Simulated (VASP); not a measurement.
## RbMgF3 in VASP 6.6.1, single-point calculation

INCAR

```
SIGMA = 0.02
ISMEAR = -1
NSW = 0
LCHARG = .FALSE.
LWAVE = .FALSE.
LASPH = .TRUE.
GGA = AM
LREAL = .FALSE.
ISIF = 2
EDIFF = 1E-7
IBRION = -1
ENCUT = 520
NELM = 81
PREC = Accurate
NBANDS = 24
```

KPOINTS

```
KPOINTS created by Atomic Simulation Environment
0
Gamma
6 6 6
0 0 0
```

POSCAR

```
Rb Mg F
 1.0000000000000000
     4.0593820841154784    0.0000000000000000    0.0000000000000000
    -0.0000000000000000    4.0593820841154784   -0.0000000000000000
     0.0000000000000000   -0.0000000000000000    4.0593820841154784
 Rb  Mg  F
   1   1   3
Cartesian
 -0.0000000000000000  0.0000000000000000  0.0000000000000000
  2.0296910420577392  2.0296910420577392  2.0296910420577392
 -0.0000000000000000  2.0296910420577392  2.0296910420577392
  2.0296910420577392 -0.0000000000000000  2.0296910420577392
  2.0296910420577392  2.0296910420577392  0.0000000000000000
```

The recommended PBE PAW datasets give the neutral cell 32 valence electrons.

Command

```
mpirun -np 1 vasp_std
```

OSZICAR

```
N       E                     dE             d eps       ncg     rms          rms(c)
DAV:   1     0.176498432077E+03    0.17650E+03   -0.17341E+04   960   0.128E+03
DAV:   2    -0.172545572924E+02   -0.19375E+03   -0.18733E+03  1288   0.280E+02
DAV:   3    -0.258844946252E+02   -0.86299E+01   -0.86058E+01  1288   0.570E+01
DAV:   4    -0.260352605942E+02   -0.15077E+00   -0.15076E+00  1264   0.672E+00
DAV:   5    -0.260366999002E+02   -0.14393E-02   -0.14393E-02  1288   0.503E-01    0.850E+00
DAV:   6    -0.241521566992E+02    0.18845E+01   -0.56839E+00  1144   0.204E+01    0.481E+00
DAV:   7    -0.241580048743E+02   -0.58482E-02   -0.40304E-01  1096   0.383E+00    0.244E+00
DAV:   8    -0.241581608019E+02   -0.15593E-03   -0.54847E-02  1168   0.215E+00    0.609E-01
DAV:   9    -0.241598637928E+02   -0.17030E-02   -0.11263E-02  1136   0.796E-01    0.132E-01
DAV:  10    -0.241603747730E+02   -0.51098E-03   -0.12197E-03  1120   0.234E-01    0.385E-02
DAV:  11    -0.241603813008E+02   -0.65278E-05   -0.33339E-05  1248   0.360E-02    0.218E-02
DAV:  12    -0.241603906511E+02   -0.93503E-05   -0.18198E-05  1048   0.325E-02    0.681E-03
DAV:  13    -0.241603905402E+02    0.11097E-06   -0.18851E-06  1192   0.941E-03    0.104E-03
DAV:  14    -0.241603906257E+02   -0.85506E-07   -0.14134E-07   936   0.246E-03
   1 F= -.24160391E+02 E0= -.24160391E+02  d E =-.763787E-13
```

Standard output (part)

```
POSCAR found type information on POSCAR RbMgF
 POSCAR found :  3 types and       5 ions
 LDA part: xc-table for (Slater+PW92), standard interpolation
 POSCAR, INCAR and KPOINTS ok, starting setup
 WAVECAR not read
 entering main loop
```

From OUTCAR

```
k-points           NKPTS =     20   k-points in BZ     NKDIM =     20   number of bands    NBANDS=     24

   NELECT =      32.0000    total number of electrons

   dimension x,y,z NGX =    30 NGY =   30 NGZ =   30
   dimension x,y,z NGXF=    60 NGYF=   60 NGZF=   60

  energy-cutoff  :      520.00
  volume of cell :       66.89
      direct lattice vectors                 reciprocal lattice vectors
     4.059382084  0.000000000  0.000000000     0.246342911  0.000000000  0.000000000
     0.000000000  4.059382084  0.000000000     0.000000000  0.246342911  0.000000000
     0.000000000  0.000000000  4.059382084     0.000000000  0.000000000  0.246342911

 k-points in reciprocal lattice and weights: KPOINTS created by Atomic Simulation Env
   0.00000000  0.00000000  0.00000000       0.005
   0.16666667  0.00000000  0.00000000       0.028
   0.33333333  0.00000000  0.00000000       0.028
   0.50000000  0.00000000  0.00000000       0.014
   0.16666667  0.16666667  0.00000000       0.056
   0.33333333  0.16666667  0.00000000       0.111
   0.50000000  0.16666667  0.00000000       0.056
   0.33333333  0.33333333  0.00000000       0.056
   ...

 E-fermi :  -0.9933

 k-point     1 :       0.0000    0.0000    0.0000
  band No.  band energies     occupation
      1     -23.6348      2.00000
      2     -21.1836      2.00000
      3     -20.7221      2.00000
      4     -20.7221      2.00000
      5      -7.7883      2.00000
      6      -7.7883      2.00000
      7      -7.7883      2.00000
      8      -3.6662      2.00000
      9      -3.6662      2.00000
     10      -3.6662      2.00000
     11      -2.1313      2.00000
     12      -2.1313      2.00000
     13      -2.1313      2.00000
     14      -1.7151      2.00000
     15      -1.7151      2.00000
     16      -1.7151      2.00000
     17       5.7533      0.00000
     18       8.2456      0.00000
     19       8.2456      0.00000
     20      10.8376      0.00000
     21      10.8376      0.00000
     22      10.8376      0.00000
     23      12.2450      0.00000
     24      15.1505      0.00000

 k-point     2 :       0.1667    0.0000    0.0000
  band No.  band energies     occupation
      1     -23.6076      2.00000
      2     -21.1802      2.00000
      3     -20.7555      2.00000
      4     -20.7206      2.00000
      5      -7.7722      2.00000
      6      -7.7456      2.00000
      7      -7.7456      2.00000
      8      -3.6824      2.00000
      9      -3.6761      2.00000
     10      -3.6761      2.00000
     11      -2.1963      2.00000
     12      -2.1801      2.00000
     13      -2.1801      2.00000
     14      -1.9830      2.00000
     15      -1.7789      2.00000
     16      -1.7789      2.00000
     17       6.2578      0.00000
     18       8.5133      0.00000
     19       8.6413      0.00000
     20      10.9855      0.00000
     21      10.9855      0.00000
     22      11.0093      0.00000
     23      12.2118      0.00000
     24      15.2112      0.00000

 ...

  Total        0.5213786      0.5213786      0.5213786      0.0000000      0.0000000     -0.0000000
  in kB       12.4877449     12.4877449     12.4877449      0.0000000      0.0000000     -0.0000000
  external PRESSURE =      12.4877449 kB  Pullay stress =       0.0000000 kB

 POSITION                                       TOTAL-FORCE (eV/Angst)
 -----------------------------------------------------------------------------------
      0.00000      0.00000      0.00000         0.000000      0.000000      0.000000
      2.02969      2.02969      2.02969         0.000000      0.000000      0.000000
      0.00000      2.02969      2.02969         0.000000      0.000000      0.000000
      2.02969      0.00000      2.02969         0.000000      0.000000      0.000000
      2.02969      2.02969      0.00000         0.000000      0.000000      0.000000
 -----------------------------------------------------------------------------------
    total drift:                                0.000000      0.000000     -0.000000

  FREE ENERGIE OF THE ION-ELECTRON SYSTEM (eV)
  ---------------------------------------------------
  free  energy   TOTEN  =       -24.1603906257 eV

  energy  without entropy=      -24.1603906257  energy(sigma->0) =      -24.16039063
```

It converged. Results: gap between bands v and c on the k mesh 7.29 eV; least direct gap on the k mesh 7.47 eV; pressure 1.2 GPa. Band v is the last that the valence electrons fill when counted band by band, and c is the next.

On sound settings PBE gives a gap of 7.31 eV on its mesh and a pressure of 3.4 GPa for the intended cell.

The run took about 34 s on one core of a shared host (Intel Xeon Platinum 8488C) and held 0.18 GiB at most.
